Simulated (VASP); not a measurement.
# KCoF3 (Pm-3m) in VASP: single point with PBEsol+U

Aim: the single point of KCoF3 with PBEsol+U.

All numbers are computed with VASP 6.6.1; they aren't measurements. Logs are shortened: lines on timing, memory, paths and dates and some standing lists are left out, and cuts for length are marked.

## Step 1: The cell of the first run

Symmetry: Pm-3m, No. 221, cubic system. Conventional cell: a = 4.071 Å, b = 4.071 Å, c = 4.071 Å, α = 90.00°, β = 90.00°, γ = 90.00°. Within 3.8 Å of K (site symmetry m-3m) lie 12 F at 2.88 Å and 8 Co at 3.53 Å. F (site symmetry 4/mmm) has 2 Co at 2.04 Å within 2.7 Å. F (site symmetry 4/mmm) has 2 Co at 2.04 Å within 2.7 Å. Within 2.7 Å of Co (site symmetry m-3m) lie 6 F at 2.04 Å.

## Step 2: Single point, PBEsol+U, collinear spin, ferromagnetic start

File INCAR:

```
ALGO     = Normal         # electronic algorithm
EDIFF    = 1E-6           # SCF threshold, eV
ENCUT    = 700            # plane-wave cutoff, eV
GGA      = PS             # functional
GGA_COMPAT= False        
ISIF     = 2              # what is computed and relaxed
ISMEAR   = 0              # smearing method
ISPIN    = 2              # spin polarisation
LASPH    = True           # aspherical terms in the spheres
LCHARG   = True           # write CHGCAR
LDAU     = True           # DFT+U
LDAUJ    = 0 0 0        
LDAUL    = -1 -1 2        # shell
LDAUPRINT= 1            
LDAUTYPE = 2            
LDAUU    = 0 0 4.9        # U, eV
LELF     = True           # ELF
LMAXMIX  = 4              # l up to which the mixer works
LORBIT   = 11             # projections on sites
LREAL    = False          # projectors in reciprocal space
LVHAR    = True         
LWAVE    = False          # write WAVECAR
MAGMOM   = 0 0 0 0 0 0 0 0 3 3 # initial moments
NBANDS   = 62             # bands
NELM     = 200            # most SCF steps
PREC     = Accurate       # precision mode
SIGMA    = 0.05           # smearing width, eV
```

File KPOINTS:

```
k-points
0
Gamma
  3 5 3
```

File POSCAR:

```
KCoF3
1.0
   -4.0710000000      0.0000000000     -4.0710000000
    0.0000000000     -4.0710000000      0.0000000000
   -4.0710000000      0.0000000000      4.0710000000
K F Co
2 6 2
Direct
    0.0000000000      0.0000000000      0.0000000000
    0.5000000000      0.0000000000      0.5000000000
    0.7500000000      0.5000000000      0.2500000000
    0.2500000000      0.5000000000      0.7500000000
    0.0000000000      0.0000000000      0.5000000000
    0.5000000000      0.0000000000      0.0000000000
    0.7500000000      0.5000000000      0.7500000000
    0.2500000000      0.5000000000      0.2500000000
    0.0000000000      0.5000000000      0.5000000000
    0.5000000000      0.5000000000      0.0000000000
```

Potentials or basis: VASP PAW PBE potentials, release 64 (K_sv, F, Co_sv).

Run with:

```bash
cat potpaw_PBE.64/K_sv/POTCAR potpaw_PBE.64/F/POTCAR potpaw_PBE.64/Co_sv/POTCAR > POTCAR
mpirun -np 1 vasp_std > vasp.out
```

OUTCAR:

```text
EDIFF = 1E-6
   ENCUT = 700
   GGA = PS
   ISIF = 2
   ISMEAR = 0
   ISPIN = 2
   LASPH = True
   LORBIT = 11
   LREAL = False
   NELM = 200
   PREC = Accurate

 ion  position               nearest neighbor table
   1  0.000  0.000  0.000-
   2  0.500  0.000  0.500-
   3  0.750  0.500  0.250-   9 2.04  10 2.04
   4  0.250  0.500  0.750-   9 2.04  10 2.04
   5  0.000  0.000  0.500-   9 2.04   9 2.04
   6  0.500  0.000  0.000-  10 2.04  10 2.04
   7  0.750  0.500  0.750-   9 2.04  10 2.04
   8  0.250  0.500  0.250-   9 2.04  10 2.04
   9  0.000  0.500  0.500-   3 2.04   4 2.04   5 2.04   7 2.04   8 2.04   5 2.04
  10  0.500  0.500  0.000-   3 2.04   4 2.04   6 2.04   7 2.04   8 2.04   6 2.04

  LATTYP: Found a simple tetragonal cell.
 ALAT       =     5.7572634124
 C/A-ratio  =     0.7071067812

  Lattice vectors:

 A1 = (   4.0710000000,   0.0000000000,   4.0710000000)
 A2 = (  -4.0710000000,   0.0000000000,   4.0710000000)
 A3 = (   0.0000000000,  -4.0710000000,   0.0000000000)

Analysis of symmetry for initial positions (statically):
=====================================================================
 Subroutine PRICEL returns following result:

  LATTYP: Found a simple cubic cell.
 ALAT       =     4.0710000000
[... 12 lines left out ...]
 Subroutine GETGRP returns: Found 16 space group operations
 (whereof 16 operations were pure point group operations)
 out of a pool of 16 trial point group operations.

The static configuration has the point symmetry D_4h.

Analysis of symmetry for dynamics (positions and initial velocities):
=====================================================================
 Subroutine PRICEL returns following result:

  LATTYP: Found a simple cubic cell.
 ALAT       =     4.0710000000
[... 12 lines left out ...]
 Subroutine GETGRP returns: Found 16 space group operations
 (whereof 16 operations were pure point group operations)
 out of a pool of 16 trial point group operations.

The dynamic configuration has the point symmetry D_4h.

Analysis of structural, dynamic, and magnetic symmetry:
=====================================================================
 Subroutine PRICEL returns following result:

  LATTYP: Found a simple cubic cell.
 ALAT       =     4.0710000000
[... 12 lines left out ...]
 Subroutine GETGRP returns: Found 16 space group operations
 (whereof 16 operations were pure point group operations)
 out of a pool of 16 trial point group operations.

[... 206 lines left out ...]

  energy without entropy =      -47.65793195  energy(sigma->0) =      -47.65793195

 E-fermi :   1.7123     XC(G=0): -10.1361

 val. band max:        1.2299723695   @ k =   0.0000   0.4000   0.0000
 cond. band min:       4.3275536383   @ k =   0.0000   0.0000   0.0000
 fundamental gap:      3.0975812688
 Fermi energy:         1.7123200264

 spin component 1

 k-point     1 :       0.0000    0.0000    0.0000
  band No.  band energies     occupation
      1     -94.0284      1.00000
      2     -94.0284      1.00000
      3     -58.0430      1.00000
      4     -58.0430      1.00000
      5     -58.0425      1.00000
      6     -58.0425      1.00000
[... 547 lines left out ...]
     58      10.9349      0.00000
     59      11.6229      0.00000
 Fermi energy:         1.7123200264

 spin component 2

 k-point     1 :       0.0000    0.0000    0.0000
  band No.  band energies     occupation
      1     -90.6813      1.00000
      2     -90.6813      1.00000
      3     -54.4160      1.00000
      4     -54.4157      1.00000
      5     -54.4152      1.00000
      6     -54.4148      1.00000
[... 547 lines left out ...]
     58      11.0154      0.00000
     59      11.7179      0.00000
 [bands above 59 left out]

------------------------ aborting loop because EDIFF is reached ----------------------------------------

  FORCE on cell =-STRESS in cart. coord.  units (eV):
  Direction    XX          YY          ZZ          XY          YZ          ZX
  --------------------------------------------------------------------------------------
  -------------------------------------------------------------------------------------
  Total       -1.9567383      0.8157826     -1.9567383     -0.0000000     -0.0000000      0.0000000
  in kB      -23.2332527      9.6861623    -23.2332527     -0.0000000     -0.0000000      0.0000000
  external PRESSURE =     -12.2601143 kB  Pullay stress =       0.0000000 kB

 VOLUME and BASIS-vectors are now :
 -----------------------------------------------------------------------------
  energy-cutoff  :      700.00
  volume of cell :      134.94
      direct lattice vectors                 reciprocal lattice vectors
    -4.071000000  0.000000000 -4.071000000    -0.122819946  0.000000000 -0.122819946
     0.000000000 -4.071000000  0.000000000     0.000000000 -0.245639892  0.000000000
    -4.071000000  0.000000000  4.071000000    -0.122819946  0.000000000  0.122819946

 POSITION                                       TOTAL-FORCE (eV/Angst)
 -----------------------------------------------------------------------------------
      0.00000      0.00000      0.00000        -0.000000     -0.000000      0.000000
     -4.07100      0.00000      0.00000         0.000000     -0.000000      0.000000
     -4.07100     -2.03550     -2.03550        -0.000000     -0.000000     -0.000000
     -4.07100     -2.03550      2.03550        -0.000000     -0.000000     -0.000000
     -2.03550      0.00000      2.03550         0.000000     -0.000000     -0.000000
     -2.03550      0.00000     -2.03550        -0.000000     -0.000000     -0.000000
     -6.10650     -2.03550      0.00000         0.000000     -0.000000      0.000000
     -2.03550     -2.03550      0.00000         0.000000     -0.000000      0.000000
     -2.03550     -2.03550      2.03550        -0.000000      0.000000     -0.000000
     -2.03550     -2.03550     -2.03550         0.000000     -0.000000      0.000000
 -----------------------------------------------------------------------------------
    total drift:                                0.000000     -0.000000     -0.000000

  FREE ENERGIE OF THE ION-ELECTRON SYSTEM (eV)
  ---------------------------------------------------
  free  energy   TOTEN  =       -47.6579319466 eV

  energy  without entropy=      -47.6579319466  energy(sigma->0) =      -47.65793195

 total charge

# of ion       s       p       d       tot
------------------------------------------
    1        1.953   5.574   0.023   7.550
    2        1.953   5.574   0.023   7.550
    3        1.723   4.363   0.000   6.087
    4        1.723   4.363   0.000   6.087
    5        1.723   4.363   0.000   6.086
    6        1.723   4.363   0.000   6.086
    7        1.723   4.363   0.000   6.087
    8        1.723   4.363   0.000   6.087
    9        2.125   6.056   6.696  14.876
   10        2.125   6.056   6.696  14.876
--------------------------------------------------
tot         18.493  49.439  13.439  81.371

 magnetization (x)

# of ion       s       p       d       tot
------------------------------------------
    1       -0.000  -0.000  -0.000  -0.000
    2       -0.000  -0.000  -0.000  -0.000
    3        0.005   0.050   0.000   0.055
    4        0.005   0.050   0.000   0.055
    5        0.005   0.031   0.000   0.036
    6        0.005   0.031   0.000   0.036
    7        0.005   0.050   0.000   0.055
    8        0.005   0.050   0.000   0.055
    9        0.012   0.010   2.737   2.759
   10        0.012   0.010   2.737   2.759
--------------------------------------------------
tot          0.054   0.283   5.473   5.810
```

OSZICAR:

```text
N       E                     dE             d eps       ncg     rms          rms(c)
DAV:   1     0.179213649601E+04    0.17921E+04   -0.59720E+04  3000   0.301E+03
DAV:   2     0.154808881094E+03   -0.16373E+04   -0.15415E+04  3150   0.898E+02
DAV:   3    -0.408186753346E+02   -0.19563E+03   -0.19320E+03  3532   0.302E+02
DAV:   4    -0.475151328044E+02   -0.66965E+01   -0.66416E+01  3512   0.480E+01
DAV:   5    -0.480203255570E+02   -0.50519E+00   -0.50399E+00  3768   0.147E+01    0.215E+01
DAV:   6    -0.447247586909E+02    0.32956E+01   -0.39083E+01  3732   0.609E+01    0.253E+01
DAV:   7    -0.469759013411E+02   -0.22511E+01   -0.36057E+00  3568   0.232E+01    0.149E+01
DAV:   8    -0.473330335737E+02   -0.35713E+00   -0.66702E-01  3562   0.924E+00    0.914E+00
DAV:   9    -0.476365548402E+02   -0.30352E+00   -0.30124E-01  3630   0.675E+00    0.117E+00
DAV:  10    -0.476548776917E+02   -0.18323E-01   -0.10625E-01  2952   0.226E+00    0.603E-01
DAV:  11    -0.476571070000E+02   -0.22293E-02   -0.73239E-03  3218   0.663E-01    0.272E-01
DAV:  12    -0.476577184166E+02   -0.61142E-03   -0.87262E-04  3322   0.261E-01    0.124E-01
DAV:  13    -0.476578798499E+02   -0.16143E-03   -0.17793E-04  3812   0.127E-01    0.492E-02
DAV:  14    -0.476579218785E+02   -0.42029E-04   -0.46440E-05  3228   0.553E-02    0.208E-02
DAV:  15    -0.476579306392E+02   -0.87607E-05   -0.97342E-06  2706   0.264E-02    0.922E-03
DAV:  16    -0.476579316790E+02   -0.10398E-05   -0.13217E-06  1856   0.145E-02    0.463E-03
DAV:  17    -0.476579319466E+02   -0.26764E-06   -0.41508E-07  1738   0.101E-02
   1 F= -.47657932E+02 E0= -.47657932E+02  d E =-.409516E-43  mag=     6.0000
```

It took 6.4 min on 1 thread of AMD EPYC 7R43 (Zen 3), shared host; peak memory 0.39 GiB.

What came out:

```
Free energy                                           : -47.6579 eV
Pressure                                              : -1.2 GPa
Band gap on the k mesh                                : 3.10 eV
Net moment                                            : 6.00 μB per cell
Site moments                                          : K -0.00; F +0.06, +0.04 (each value once); Co +2.76 μB
Valence electrons inside the program's atomic spheres : K 7.55; F 6.09; Co 14.88
```

Eigenvalues of the final occupation matrices:
```
     site  spin  trace               eigenvalues
 site 9 d     1   4.73  0.93 0.93 0.94 0.96 0.97
 site 9 d     2   1.99  0.02 0.06 0.07 0.92 0.92
site 10 d     1   4.73  0.93 0.93 0.94 0.96 0.97
site 10 d     2   1.99  0.02 0.06 0.07 0.92 0.92
```

Caveat: the PAW data sets were made with another functional, which shifts forces and pressure a little; an odd mesh through Γ misses points on the zone boundary, where band edges can lie. The state reached can hang on the start; a lower one may exist.
